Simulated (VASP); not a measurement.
# Y7S8 (a cell with a defect) in VASP: further runs

Runs on Y7S8 (a cell with a defect). Level: PBE. Tasks: single point.

Program: VASP 6.6.1. These are calculated values, not measurements. Logs are shortened: lines on timing, memory, paths and dates and some standing lists are left out, and cuts for length are marked.

## 1. The crystal as given

The cell holds a defect, 15 atoms: a = 7.756 Å, b = 7.756 Å, c = 7.756 Å, α = 60.00°, β = 60.00°, γ = 60.00°.

## 2. Single point, PBE

INCAR

```
SYSTEM = Y7S8
PREC = Accurate ; ENCUT = 520
EDIFF = 1E-6 ; ISMEAR = -1
SIGMA = 0.1 ; LREAL = Auto
LASPH = .True. ; NELM = 80
ALGO = Normal ; ISIF = 2
LWAVE = .False. ; LCHARG = .True.
GGA = PE ; LELF = .True.
LVHAR = .True. ; NBANDS = 76
```

KPOINTS

```
Automatic mesh
0
Gamma
  2 2 2
  0 0 0
```

POSCAR

```
Y7S8
1.0
    0.0000000000      5.4844040000      5.4844040000
    5.4844040000      0.0000000000      5.4844040000
    5.4844040000      5.4844040000      0.0000000000
Y S
7 8
Direct
   -0.1458028074      0.2595090551      0.2603882756
    0.2538784524      0.2565799310      0.7327561937
    0.2538789083      0.7318787055      0.2574568723
    0.2798957735      0.7484420367      0.7493205278
    0.7423324394      0.2370091627      0.7728631953
    0.7423321659      0.7719860718      0.2378864686
    0.7288835760      0.7480665173      0.7489448261
    0.0042661883      0.0081791021      0.0090566815
    0.0103816203     -0.0432761700      0.5389041362
    0.0103814380      0.5380252804     -0.0423969496
   -0.0075730198      0.4912824621      0.4921591298
    0.4814080071      0.0043683872      0.0052452372
    0.5043195213      0.0203931001      0.4799830574
    0.5043199772      0.4791046575      0.0212711354
    0.5193770371      0.4947523013      0.4956300630
```

Potentials or basis: VASP PAW PBE potentials, release 64 (Y_sv, S).

Started as:

```bash
$ cat potpaw_PBE.64/Y_sv/POTCAR potpaw_PBE.64/S/POTCAR > POTCAR
$ mpirun -np 1 vasp_std > vasp.out
```

OUTCAR:

```text
SYSTEM = Y7S8
   PREC = Accurate
   ENCUT = 520
   EDIFF = 1E-6
   ISMEAR = -1
   LREAL = Auto
   LASPH = .True.
   NELM = 80
   ISIF = 2
   GGA = PE

 ion  position               nearest neighbor table
   1  0.854  0.260  0.260-   9 2.52  10 2.52  15 2.69   8 2.87  13 3.31  14 3.31   5 3.55   6 3.55
                             3 3.70   2 3.70   7 4.02   7 4.02   2 4.25   3 4.25
   2  0.254  0.257  0.733-  13 2.68   8 2.74  12 2.75  11 2.76  15 2.77  10 2.79   3 3.69   1 3.70
                             4 3.78   7 3.82   5 3.88   5 3.90   7 3.95   4 3.99   3 4.07   1 4.25
   3  0.254  0.732  0.257-  14 2.68   8 2.74  12 2.75  11 2.76  15 2.77   9 2.79   2 3.69   1 3.70
                             4 3.78   7 3.82   6 3.88   6 3.90   7 3.95   4 3.99   2 4.07   1 4.25
   4  0.280  0.748  0.749-   9 2.65  10 2.65  14 2.73  13 2.73  15 2.78   8 2.85   7 3.48   3 3.78
                             2 3.78   5 3.79   6 3.79   2 3.99   3 3.99   6 3.99   5 3.99   7 4.28
   5  0.742  0.237  0.773-  14 2.69  12 2.71   8 2.74  15 2.75  11 2.78   9 2.83   1 3.55   6 3.61
                             4 3.79   7 3.82   2 3.88   2 3.90   7 3.94   4 3.99   6 4.15
   6  0.742  0.772  0.238-  13 2.69  12 2.71   8 2.74  15 2.75  11 2.78  10 2.83   1 3.55   5 3.61
                             4 3.79   7 3.82   3 3.88   3 3.90   7 3.94   4 3.99   5 4.15
   7  0.729  0.748  0.749-   9 2.72  10 2.72  14 2.72  13 2.72  12 2.81  11 2.82   4 3.48   3 3.82
                             2 3.82   5 3.82   6 3.82   6 3.94   5 3.94   2 3.95   3 3.95   1 4.02
   8  0.004  0.008  0.009-   6 2.74   5 2.74   3 2.74   2 2.74   4 2.85   1 2.87
   9  0.010  0.957  0.539-   1 2.52   4 2.65   7 2.72   3 2.79   5 2.83
  10  0.010  0.538  0.958-   1 2.52   4 2.65   7 2.72   2 2.79   6 2.83
  11  0.992  0.491  0.492-   3 2.76   2 2.76   6 2.78   5 2.78   7 2.82
  12  0.481  0.004  0.005-   5 2.71   6 2.71   2 2.75   3 2.75   7 2.81
  13  0.504  0.020  0.480-   2 2.68   6 2.69   7 2.72   4 2.73   1 3.31
  14  0.504  0.479  0.021-   3 2.68   5 2.69   7 2.72   4 2.73   1 3.31
  15  0.519  0.495  0.496-   1 2.69   5 2.75   6 2.75   2 2.77   3 2.77   4 2.78

  LATTYP: Found a face centered cubic cell.
 ALAT       =    10.9688080000

  Lattice vectors:

 A1 = (   0.0000000000,   5.4844040000,   5.4844040000)
 A2 = (   5.4844040000,   0.0000000000,   5.4844040000)
 A3 = (   5.4844040000,   5.4844040000,   0.0000000000)

Analysis of symmetry for initial positions (statically):
=====================================================================
 Subroutine PRICEL returns:
 Original cell was already a primitive cell.

 Routine SETGRP: Setting up the symmetry group for a
 face centered cubic supercell.

 Subroutine GETGRP returns: Found  2 space group operations
 (whereof  1 operations were pure point group operations)
 out of a pool of 48 trial point group operations.

The static configuration has the point symmetry C_1 .
 The point group associated with its full space group is C_1h.

Analysis of symmetry for dynamics (positions and initial velocities):
=====================================================================
 Subroutine PRICEL returns:
 Original cell was already a primitive cell.

 Routine SETGRP: Setting up the symmetry group for a
 face centered cubic supercell.

 Subroutine GETGRP returns: Found  2 space group operations
 (whereof  1 operations were pure point group operations)
 out of a pool of 48 trial point group operations.

The dynamic configuration has the point symmetry C_1 .
 The point group associated with its full space group is C_1h.

 Subroutine INISYM returns: Found  2 space group operations
 (whereof  1 operations are pure point group operations),
 and found     1 'primitive' translations

----------------------------------------------------------------------------------------

                                     Primitive cell

  volume of cell :     329.9273

  direct lattice vectors                    reciprocal lattice vectors
     0.000000000  5.484404000  5.484404000    -0.091167609  0.091167609  0.091167609
     5.484404000  0.000000000  5.484404000     0.091167609 -0.091167609  0.091167609
     5.484404000  5.484404000  0.000000000     0.091167609  0.091167609 -0.091167609

  length of vectors
     7.756118518  7.756118518  7.756118518     0.157906931  0.157906931  0.157906931

  position of ions in fractional coordinates (direct lattice)
     0.854197193  0.259509055  0.260388276
     0.253878452  0.256579931  0.732756194
     0.253878908  0.731878706  0.257456872
     0.279895774  0.748442037  0.749320528
     0.742332439  0.237009163  0.772863195
     0.742332166  0.771986072  0.237886469
     0.728883576  0.748066517  0.748944826
     0.004266188  0.008179102  0.009056681
     0.010381620  0.956723830  0.538904136
     0.010381438  0.538025280  0.957603050
     0.992426980  0.491282462  0.492159130
     0.481408007  0.004368387  0.005245237
     0.504319521  0.020393100  0.479983057
     0.504319977  0.479104658  0.021271135
     0.519377037  0.494752301  0.495630063

  ion indices of the primitive-cell ions
   primitive index   ion index
                 1           1
                 2           2
                 3           3
                 4           4
                 5           5
                 6           6
                 7           7
                 8           8
                 9           9
                10          10
                11          11
                12          12
                13          13
                14          14
                15          15

----------------------------------------------------------------------------------------

 KPOINTS: Automatic mesh

Automatic generation of k-mesh.
 Grid dimensions read from file:
 generate k-points for:    2    2    2

 Generating k-lattice:

  Cartesian coordinates                     Fractional coordinates (reciprocal lattice)
    -0.045583805  0.045583805  0.045583805     0.500000000  0.000000000  0.000000000
     0.045583805 -0.045583805  0.045583805     0.000000000  0.500000000  0.000000000
     0.045583805  0.045583805 -0.045583805     0.000000000  0.000000000  0.500000000

  Length of vectors
     0.078953465  0.078953465  0.078953465

  Shift w.r.t. Gamma in fractional coordinates (k-lattice)
     0.000000000  0.000000000  0.000000000

 Subroutine IBZKPT returns following result:
 ===========================================

 Found      6 irreducible k-points:

 Following reciprocal coordinates:
            Coordinates               Weight
  0.000000  0.000000  0.000000      1.000000
  0.500000  0.000000  0.000000      1.000000
  0.000000  0.500000  0.000000      2.000000
  0.500000  0.500000  0.500000      1.000000
  0.500000  0.500000  0.000000      2.000000
  0.000000  0.500000  0.500000      1.000000
   k-points           NKPTS =      6   k-points in BZ     NKDIM =      6   number of bands    NBANDS=     76
   number of dos      NEDOS =    301   number of ions     NIONS =     15
   total plane-waves  NPLWV = 216000
   dimension x,y,z NGX =    60 NGY =   60 NGZ =   60
   dimension x,y,z NGXF=   120 NGYF=  120 NGZF=  120
   ions per type =               7   8
   NGX,Y,Z   is equivalent  to a cutoff of  12.86, 12.86, 12.86 a.u.
   NGXF,Y,Z  is equivalent  to a cutoff of  25.72, 25.72, 25.72 a.u.
 SYSTEM =  Y7S8
   PREC   = accura    normal or accurate (medium, high low for compatibility)
   ISTART =      0    job   : 0-new  1-cont  2-samecut
   ICHARG =      2    charge: 1-file 2-atom 10-const
   ISPIN  =      1    spin polarized calculation?
   LNONCOLLINEAR =      F non collinear calculations
   LSORBIT =      F    spin-orbit coupling
   LASPH  =      T    aspherical Exc in radial PAW
   ENCUT  =  520.0 eV  38.22 Ry    6.18 a.u.  14.42 14.42 14.42*2*pi/ulx,y,z
   NELM   =     80;   NELMIN=  2; NELMDL= -5     # of ELM steps
   EDIFF  = 0.1E-05   stopping-criterion for ELM
   LREAL  =      T    real-space projection
   EDIFFG = 0.1E-04   stopping-criterion for IOM
   NSW    =      0    number of steps for IOM
[... 5 lines left out ...]
   TEBEG  =    0.0;   TEEND  =   0.0 temperature during run
   PSTRESS=    0.0 pullay stress
   NELECT =     125.0000    total number of electrons
   NUPDOWN=      -1.0000    fix difference up-down
   EMIN   =  10.00;   EMAX   =-10.00  energy-range for DOS
[... 5 lines left out ...]
     AMIX     =   0.40;   BMIX     =  1.00
     AMIX_MAG =   1.60;   BMIX_MAG =  1.00
  volume/ion in A,a.u.               =      22.00       148.43
  Fermi-wavevector in a.u.,A,eV,Ry     =   1.184601  2.238571 19.092774  1.403279
  Thomas-Fermi vector in A             =   2.320812
   LORBIT       =      0    0 simple, 1 ext, 2 COOP (PROOUT), +10 PAW based schemes
   GGA     = PE    functional components
   LHFCALC =     F    Hartree Fock is set to
   AEXX    =    0.0000 exact exchange contribution
   IVDW    =     0    specifies the selected vdW correction
   LEPSILON=     F    determine dielectric tensor
   LRPA    =     F    only Hartree local field effects (RPA)
 non-spin polarized calculation
  energy-cutoff  :      520.00
  volume of cell :      329.93
 maximum number of plane-waves:      8904
 NGX is ok and might be reduce to    60
   NGX = 29   NGY = 29   NGZ = 29

 number of electron     125.0000001 magnetization

 Free energy of the ion-electron system (eV)
  ---------------------------------------------------
  ext. energy  EPLUGINS =         0.00000000
  ---------------------------------------------------
  free energy    TOTEN  =      -107.56827733 eV

  energy without entropy =     -107.31750498  energy(sigma->0) =     -107.44289115

 E-fermi :   6.0049     XC(G=0): -10.0733

 val. band max:        5.9420586540   @ k =   0.0000   0.5000   0.0000
 cond. band min:       6.0355881435   @ k =   0.0000   0.5000   0.0000
 fundamental gap:      0.0935294896
 Fermi energy:         6.0049469063

 k-point     1 :       0.0000    0.0000    0.0000
  band No.  band energies     occupation
      1     -37.5820      2.00000
      2     -37.3889      2.00000
      3     -37.3775      2.00000
      4     -37.3250      2.00000
      5     -37.3117      2.00000
      6     -37.1661      2.00000
[... 66 lines left out ...]
     73       8.3550      0.00000
     74       8.3581      0.00000

 k-point     2 :       0.5000    0.0000    0.0000
  band No.  band energies     occupation
      1     -37.5818      2.00000
      2     -37.3885      2.00000
      3     -37.3772      2.00000
      4     -37.3252      2.00000
      5     -37.3120      2.00000
      6     -37.1655      2.00000
[... 66 lines left out ...]
     73       8.3408      0.00000
     74       8.5356      0.00000

 k-point     3 :       0.0000    0.5000    0.0000
  band No.  band energies     occupation
      1     -37.5818      2.00000
      2     -37.3860      2.00000
      3     -37.3803      2.00000
      4     -37.3229      2.00000
      5     -37.3136      2.00000
      6     -37.1665      2.00000
[... 66 lines left out ...]
     73       8.3455      0.00000
     74       8.6678      0.00000

 k-point     4 :       0.5000    0.5000    0.5000
  band No.  band energies     occupation
      1     -37.5818      2.00000
      2     -37.3883      2.00000
      3     -37.3772      2.00000
      4     -37.3253      2.00000
      5     -37.3120      2.00000
      6     -37.1655      2.00000
[... 66 lines left out ...]
     73       8.4727      0.00000
     74       8.5320      0.00000

 k-point     5 :       0.5000    0.5000    0.0000
  band No.  band energies     occupation
      1     -37.5818      2.00000
      2     -37.3857      2.00000
      3     -37.3799      2.00000
      4     -37.3233      2.00000
      5     -37.3140      2.00000
      6     -37.1655      2.00000
[... 66 lines left out ...]
     73       8.0116      0.00000
     74       8.0684      0.00000

 k-point     6 :       0.0000    0.5000    0.5000
  band No.  band energies     occupation
      1     -37.5817      2.00000
      2     -37.3887      2.00000
      3     -37.3775      2.00000
      4     -37.3247      2.00000
      5     -37.3116      2.00000
      6     -37.1669      2.00000
[... 66 lines left out ...]
     73       8.0593      0.00000
     74       8.0850      0.00000
 [bands above 74 left out]

------------------------ aborting loop because EDIFF is reached ----------------------------------------

  FORCE on cell =-STRESS in cart. coord.  units (eV):
  Direction    XX          YY          ZZ          XY          YZ          ZX
  --------------------------------------------------------------------------------------
  -------------------------------------------------------------------------------------
  Total        0.9737750      8.7542991      8.7542991     -0.1563938     -2.9731867     -0.1563938
  in kB        4.7287995     42.5122070     42.5122070     -0.7594722    -14.4382467     -0.7594721
  external PRESSURE =      29.9177378 kB  Pullay stress =       0.0000000 kB

 VOLUME and BASIS-vectors are now :
 -----------------------------------------------------------------------------
  energy-cutoff  :      520.00
  volume of cell :      329.93
      direct lattice vectors                 reciprocal lattice vectors
     0.000000000  5.484404000  5.484404000    -0.091167609  0.091167609  0.091167609
     5.484404000  0.000000000  5.484404000     0.091167609 -0.091167609  0.091167609
     5.484404000  5.484404000  0.000000000     0.091167609  0.091167609 -0.091167609

 POSITION                                       TOTAL-FORCE (eV/Angst)
 -----------------------------------------------------------------------------------
      2.85133      6.11284      6.10801        -0.494605     -1.431486     -1.431486
      5.42592      5.41110      2.79956         0.065792      0.048586      0.092160
      5.42592      2.80437      5.40629         0.065792      0.092160      0.048586
      8.21433      5.64464      5.63982         0.023978      0.046757      0.046757
      5.53855      8.30994      5.37110        -0.092848     -0.037691      0.145666
      5.53855      5.37591      8.30513        -0.092848      0.145666     -0.037691
      8.21021      8.10501      8.10019         0.021405      0.193337      0.193337
      0.09453      0.07307      0.06826        -0.030687      0.053079      0.053079
      8.20263      3.01251      5.30400         0.136291     -0.046967      0.395322
      8.20263      5.30882      3.00768         0.136291      0.395322     -0.046967
      5.39359      8.14207      8.13726         0.161328      0.173579      0.173579
      0.05273      2.66900      2.66419        -0.118771      0.107656      0.107656
      2.74426      5.39831      2.87774        -0.005237      0.151124      0.122601
      2.74426      2.88255      5.39350        -0.005237      0.122601      0.151124
      5.43166      5.56671      5.56190         0.229355     -0.013722     -0.013722
 -----------------------------------------------------------------------------------
    total drift:                                0.002655      0.035009     -0.026319

  FREE ENERGIE OF THE ION-ELECTRON SYSTEM (eV)
  ---------------------------------------------------
  free  energy   TOTEN  =      -107.5682773282 eV

  energy  without entropy=     -107.3175049815  energy(sigma->0) =     -107.44289115
```

It took 4.8 min on 1 thread of Intel Xeon 6975P-C (Granite Rapids), shared host; peak memory 0.53 GiB.

What came out:

* Free energy: -107.5683 eV
* Pressure: 3.0 GPa
* Largest force: 2.084 eV/Å
* Band gap on the k mesh: none (metal or under the smearing width)

Forces on the atoms (eV/Å):
```
Y   -0.495 -1.431 -1.431
Y    0.066  0.049  0.092
Y    0.066  0.092  0.049
Y    0.024  0.047  0.047
Y   -0.093 -0.038  0.146
Y   -0.093  0.146 -0.038
Y    0.021  0.193  0.193
S   -0.031  0.053  0.053
S    0.136 -0.047  0.395
S    0.136  0.395 -0.047
S    0.161  0.174  0.174
S   -0.119  0.108  0.108
S   -0.005  0.151  0.123
S   -0.005  0.123  0.151
S    0.229 -0.014 -0.014
```

Levels at points of the mesh, in eV from the Fermi level:
| k point | band 58 | band 59 | band 60 | band 61 | band 62 | band 63 | band 64 | band 65 | band 66 | band 67 |
| --- | --- | --- | --- | --- | --- | --- | --- | --- | --- | --- |
| (0.00, 0.00, 0.00) | -2.95 | -2.94 | -2.85 | -1.59 | -1.47 | -1.33 | 0.26 | 0.62 | 0.86 | 1.07 |
| (0.50, 0.00, 0.00) | -3.70 | -3.22 | -3.14 | -0.27 | -0.13 | 0.05 | 0.06 | 0.15 | 0.21 | 0.67 |
| (0.00, 0.50, 0.00) | -3.65 | -3.21 | -2.99 | -0.50 | -0.27 | -0.06 | 0.03 | 0.32 | 0.37 | 0.46 |
| (0.50, 0.50, 0.50) | -3.74 | -3.22 | -3.13 | -0.28 | -0.12 | -0.10 | 0.09 | 0.18 | 0.22 | 0.67 |
| (0.50, 0.50, 0.00) | -3.53 | -3.34 | -3.09 | -1.08 | -0.57 | 0.75 | 0.78 | 0.97 | 1.09 | 1.15 |
| (0.00, 0.50, 0.50) | -3.59 | -3.49 | -3.27 | -1.19 | 0.26 | 0.75 | 0.76 | 0.96 | 1.18 | 1.25 |

Caveat: the k mesh is coarse (spacing up to 0.50 Å⁻¹), so the values aren't converged.

(Part 1 of 2 ends here.)
